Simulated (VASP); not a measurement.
# YAu (Pm-3m) in VASP: further runs

The runs below take YAu through single point, with PBEsol.

Everything below comes from runs of VASP 6.6.1. Logs are shortened: lines on timing, memory, paths and dates and some standing lists are left out, and cuts for length are marked.

### 1 The cell of the first run

Symmetry: Pm-3m, No. 221, cubic system. Conventional cell: a = 3.381 Å, b = 3.381 Å, c = 3.381 Å, α = 90.00°, β = 90.00°, γ = 90.00°. Y (site symmetry m-3m) has 8 Au at 2.93 Å and 6 Y at 3.38 Å within 3.9 Å. Au (site symmetry m-3m) has 8 Y at 2.93 Å and 6 Au at 3.38 Å within 3.9 Å.

### 2 Single point, PBEsol (strain -0.050 along x and y, -0.050 along z)

INCAR

```
  PREC = Accurate
  ENCUT = 520
  EDIFF = 1E-6
  ISMEAR = 0
  SIGMA = 0.15
  LREAL = F
  LASPH = T
  NELM = 80
  ALGO = Normal
  ISIF = 2
  LWAVE = F
  LCHARG = T
  GGA = PS
  LELF = T
  LVHAR = T
  NBANDS = 18
```

KPOINTS

```
Automatic mesh
0
Gamma
  14 14 14
```

POSCAR

```
YAu
1.0
    3.3810500000      0.0000000000      0.0000000000
    0.0000000000      3.3810500000      0.0000000000
    0.0000000000      0.0000000000      3.3810500000
Y Au
1 1
Direct
    0.5000000000      0.5000000000      0.5000000000
    0.0000000000      0.0000000000      0.0000000000
```

Potentials or basis: VASP PAW PBE potentials, release 64 (Y_sv, Au).

On the command line:

```
$ cat potpaw_PBE.64/Y_sv/POTCAR potpaw_PBE.64/Au/POTCAR > POTCAR
$ mpirun -np 1 vasp_std > vasp.out
```

OUTCAR:

```text
PREC = Accurate
   ENCUT = 520
   EDIFF = 1E-6
   ISMEAR = 0
   LREAL = F
   LASPH = T
   NELM = 80
   ISIF = 2
   GGA = PS

 ion  position               nearest neighbor table
   1  0.500  0.500  0.500-   2 2.93   2 2.93   2 2.93   2 2.93   2 2.93   2 2.93   2 2.93   2 2.93

   2  0.000  0.000  0.000-   1 2.93   1 2.93   1 2.93   1 2.93   1 2.93   1 2.93   1 2.93   1 2.93

  LATTYP: Found a simple cubic cell.
 ALAT       =     3.3810500000

  Lattice vectors:

 A1 = (   3.3810500000,   0.0000000000,   0.0000000000)
 A2 = (   0.0000000000,   3.3810500000,   0.0000000000)
 A3 = (   0.0000000000,   0.0000000000,   3.3810500000)

Analysis of symmetry for initial positions (statically):
=====================================================================
 Subroutine PRICEL returns:
 Original cell was already a primitive cell.

 Routine SETGRP: Setting up the symmetry group for a
 simple cubic supercell.

 Subroutine GETGRP returns: Found 48 space group operations
 (whereof 48 operations were pure point group operations)
 out of a pool of 48 trial point group operations.

The static configuration has the point symmetry O_h .

Analysis of symmetry for dynamics (positions and initial velocities):
=====================================================================
 Subroutine PRICEL returns:
 Original cell was already a primitive cell.

 Routine SETGRP: Setting up the symmetry group for a
 simple cubic supercell.

 Subroutine GETGRP returns: Found 48 space group operations
 (whereof 48 operations were pure point group operations)
 out of a pool of 48 trial point group operations.

The dynamic configuration has the point symmetry O_h .

 Subroutine INISYM returns: Found 48 space group operations
 (whereof 48 operations are pure point group operations),
 and found     1 'primitive' translations

----------------------------------------------------------------------------------------

                                     Primitive cell

  volume of cell :      38.6505

  direct lattice vectors                    reciprocal lattice vectors
     3.381050000  0.000000000  0.000000000     0.295766108  0.000000000  0.000000000
     0.000000000  3.381050000  0.000000000     0.000000000  0.295766108  0.000000000
     0.000000000  0.000000000  3.381050000     0.000000000  0.000000000  0.295766108

  length of vectors
[... 79 lines left out ...]
   LASPH  =      T    aspherical Exc in radial PAW
   ENCUT  =  520.0 eV  38.22 Ry    6.18 a.u.   6.29  6.29  6.29*2*pi/ulx,y,z
   NELM   =     80;   NELMIN=  2; NELMDL= -5     # of ELM steps
   EDIFF  = 0.1E-05   stopping-criterion for ELM
   LREAL  =      F    real-space projection
   EDIFFG = 0.1E-04   stopping-criterion for IOM
   NSW    =      0    number of steps for IOM
   IBRION =     -1    ionic relax: 0-MD 1-quasi-New 2-CG
   NFREE  =      0    steps in history (QN), initial steepest desc. (CG)
   ISIF   =      2    stress and relaxation
   ISYM   =      2    0-nonsym 1-usesym 2-fastsym
   POTIM  = 0.5000    time-step for ionic-motion
   TEBEG  =    0.0;   TEEND  =   0.0 temperature during run
   PSTRESS=    0.0 pullay stress
   NELECT =      22.0000    total number of electrons
   NUPDOWN=      -1.0000    fix difference up-down
   EMIN   =  10.00;   EMAX   =-10.00  energy-range for DOS
   EFERMI =   0.00;   METHOD = LEGACY
   ISMEAR =     0;   SIGMA  =   0.15  broadening in eV -4-tet -1-fermi 0-gaus
   EFERMI_NEDOS =   21; number of points for ismear=-14 and -15
   IALGO  =     38    algorithm
   IMIX   =      4    mixing-type and parameters
     AMIX     =   0.40;   BMIX     =  1.00
     AMIX_MAG =   1.60;   BMIX_MAG =  1.00
  volume/ion in A,a.u.               =      19.33       130.41
  Fermi-wavevector in a.u.,A,eV,Ry     =   1.356743  2.563872 25.044931  1.840751
  Thomas-Fermi vector in A             =   2.483720
   LORBIT       =      0    0 simple, 1 ext, 2 COOP (PROOUT), +10 PAW based schemes
   GGA     = PS    functional components
   LHFCALC =     F    Hartree Fock is set to
   AEXX    =    0.0000 exact exchange contribution
   IVDW    =     0    specifies the selected vdW correction
   LEPSILON=     F    determine dielectric tensor
   LRPA    =     F    only Hartree local field effects (RPA)
 non-spin polarized calculation
 Gauss-broadening in eV      SIGMA  =   0.15
  energy-cutoff  :      520.00
  volume of cell :       38.65
 maximum number of plane-waves:      1064
 NGX is ok and might be reduce to    28
   NGX = 13   NGY = 13   NGZ = 13

 number of electron      22.0000002 magnetization

 Free energy of the ion-electron system (eV)
  ---------------------------------------------------
  ext. energy  EPLUGINS =         0.00000000
  ---------------------------------------------------
  free energy    TOTEN  =       -12.17551986 eV

  energy without entropy =      -12.16001446  energy(sigma->0) =      -12.16776716

 E-fermi :   7.7689     XC(G=0): -12.0049

 val. band max:        7.7389086355   @ k =   0.2857   0.1429   0.0000
 cond. band min:       7.7757187525   @ k =   0.2857   0.0714   0.0000
 fundamental gap:      0.0368101170
 Fermi energy:         7.7688720150

 k-point     1 :       0.0000    0.0000    0.0000
  band No.  band energies     occupation
      1     -34.7503      2.00000
      2     -14.5995      2.00000
      3     -14.5995      2.00000
      4     -14.5995      2.00000
      5      -0.6533      2.00000
      6       1.1190      2.00000
[... 481 lines left out ...]
      5       1.2572      2.00000
      6       1.8327      2.00000
[... 10 lines left out ...]
     17      16.8339      0.00000
     18      19.3956      0.00000

 [... further k-points ...]

------------------------ aborting loop because EDIFF is reached ----------------------------------------

  FORCE on cell =-STRESS in cart. coord.  units (eV):
  Direction    XX          YY          ZZ          XY          YZ          ZX
  --------------------------------------------------------------------------------------
  -------------------------------------------------------------------------------------
  Total        4.5633119      4.5633119      4.5633119      0.0000000      0.0000000     -0.0000000
  in kB      189.1628983    189.1628983    189.1628983      0.0000000      0.0000000     -0.0000000
  external PRESSURE =     189.1628983 kB  Pullay stress =       0.0000000 kB

 VOLUME and BASIS-vectors are now :
 -----------------------------------------------------------------------------
  energy-cutoff  :      520.00
  volume of cell :       38.65
      direct lattice vectors                 reciprocal lattice vectors
     3.381050000  0.000000000  0.000000000     0.295766108  0.000000000  0.000000000
     0.000000000  3.381050000  0.000000000     0.000000000  0.295766108  0.000000000
     0.000000000  0.000000000  3.381050000     0.000000000  0.000000000  0.295766108

 POSITION                                       TOTAL-FORCE (eV/Angst)
 -----------------------------------------------------------------------------------
      1.69053      1.69053      1.69053         0.000000      0.000000      0.000000
      0.00000      0.00000      0.00000         0.000000      0.000000      0.000000
 -----------------------------------------------------------------------------------
    total drift:                                0.000000      0.000000      0.000000

  FREE ENERGIE OF THE ION-ELECTRON SYSTEM (eV)
  ---------------------------------------------------
  free  energy   TOTEN  =       -12.1755198565 eV

  energy  without entropy=      -12.1600144610  energy(sigma->0) =      -12.16776716
```

OSZICAR:

```text
N       E                     dE             d eps       ncg     rms          rms(c)
DAV:   1     0.105683628123E+03    0.10568E+03   -0.11538E+04  4464   0.120E+03
DAV:   2    -0.843986966851E+01   -0.11412E+03   -0.11029E+03  5196   0.270E+02
DAV:   3    -0.129451045419E+02   -0.45052E+01   -0.44567E+01  5980   0.423E+01
DAV:   4    -0.130752117747E+02   -0.13011E+00   -0.12969E+00  5280   0.575E+00
DAV:   5    -0.130772388585E+02   -0.20271E-02   -0.20260E-02  5264   0.633E-01    0.438E+01
DAV:   6    -0.123128427061E+02    0.76440E+00   -0.23898E+00  4562   0.116E+01    0.226E+01
DAV:   7    -0.121887082688E+02    0.12413E+00   -0.36135E-01  5238   0.434E+00    0.844E+00
DAV:   8    -0.121789082612E+02    0.98000E-02   -0.10863E-01  5308   0.252E+00    0.110E+00
DAV:   9    -0.121756972596E+02    0.32110E-02   -0.20360E-02  4642   0.105E+00    0.770E-01
DAV:  10    -0.121755093018E+02    0.18796E-03   -0.10524E-03  4716   0.240E-01    0.941E-02
DAV:  11    -0.121755216560E+02   -0.12354E-04   -0.68684E-05  4862   0.649E-02    0.925E-02
DAV:  12    -0.121755199762E+02    0.16798E-05   -0.17966E-05  4732   0.324E-02    0.107E-02
DAV:  13    -0.121755198565E+02    0.11973E-06   -0.11631E-06  3762   0.689E-03
   1 F= -.12175520E+02 E0= -.12167767E+02  d E =-.155054E-01
```

It took 51 s on 1 thread of Oxide Virtual Turin-like, shared host; peak memory 0.21 GiB.

Results:

```
Free energy            : -12.1755 eV
Pressure               : 18.9 GPa
Band gap on the k mesh : zero (bands 11 and 12 overlap by 3.33 eV)
```

Levels at points of the mesh, in eV from the Fermi level:
```tsv
k point	band 9	band 10	band 11	band 12	band 13	band 14
(0.00, 0.00, 0.00)	-4.97	-4.97	1.01	1.01	5.29	5.29
(0.50, 0.00, 0.00)	-4.75	-3.75	-3.00	-0.35	1.37	1.37
(0.50, 0.50, 0.00)	-4.06	-2.95	0.41	0.41	1.71	4.48
(0.50, 0.50, 0.50)	-4.02	-2.32	-2.32	-2.32	0.29	6.46
```

Caveat: the cell differs from its parent crystal (strain -0.050 along x and y, -0.050 along z); the cell stands under pressure; the PAW data sets were made with another functional, which shifts forces and pressure a little; spin-orbit coupling is left out, which moves the levels of the heavy elements.

### 3 Single point, PBEsol (strain -0.025 along x and y, -0.025 along z)

INCAR

```
ALGO = Normal
EDIFF = 1E-7
ENCUT = 520
GGA = PS
ISIF = 2
ISMEAR = 0
LASPH = T
LCHARG = F
LREAL = F
LWAVE = F
NBANDS = 18
NELM = 80
PREC = Accurate
SIGMA = 0.15
```

KPOINTS

```
k-points
0
Gamma
  14 14 14
```

POSCAR

```
YAu
1.0
    3.4700250000      0.0000000000      0.0000000000
    0.0000000000      3.4700250000      0.0000000000
    0.0000000000      0.0000000000      3.4700250000
Y Au
1 1
Direct
    0.5000000000      0.5000000000      0.5000000000
    0.0000000000      0.0000000000      0.0000000000
```

Potentials or basis: VASP PAW PBE potentials, release 64 (Y_sv, Au).

On the command line:

```
$ cat potpaw_PBE.64/Y_sv/POTCAR potpaw_PBE.64/Au/POTCAR > POTCAR
$ mpirun -np 1 vasp_std > vasp.out
```

Wall time 77 s (1 thread of Oxide Virtual Turin-like, shared host); peak memory 0.21 GiB.

It converged, with:

```
Free energy            : -12.4270 eV
Pressure               : 7.4 GPa
Band gap on the k mesh : zero (bands 11 and 12 overlap by 2.99 eV)
```

Levels at points of the mesh, in eV from the Fermi level:
```
           k point  band 7  band 8  band 9  band 10  band 11  band 12  band 13  band 14  band 15  band 16
(0.00, 0.00, 0.00)   -6.12   -4.68   -4.68    -4.68     0.97     0.97     4.89     4.89     4.89     6.05
(0.50, 0.00, 0.00)   -4.84   -4.84   -4.49    -3.55    -2.98    -0.16     1.39     1.39     4.24     5.95
(0.50, 0.50, 0.00)   -5.32   -5.32   -3.88    -2.85     0.30     0.30     1.57     4.12     4.12     5.79
(0.50, 0.50, 0.50)   -5.27   -3.84   -3.84    -2.03    -2.03    -2.03     0.13     5.96     5.96     7.64
```

Caveat: the cell differs from its parent crystal (strain -0.025 along x and y, -0.025 along z); the cell stands under pressure; the PAW data sets were made with another functional, which shifts forces and pressure a little; spin-orbit coupling is left out, which moves the levels of the heavy elements.

The gap in the log of VASP goes by the Fermi energy; the results here count the filled bands.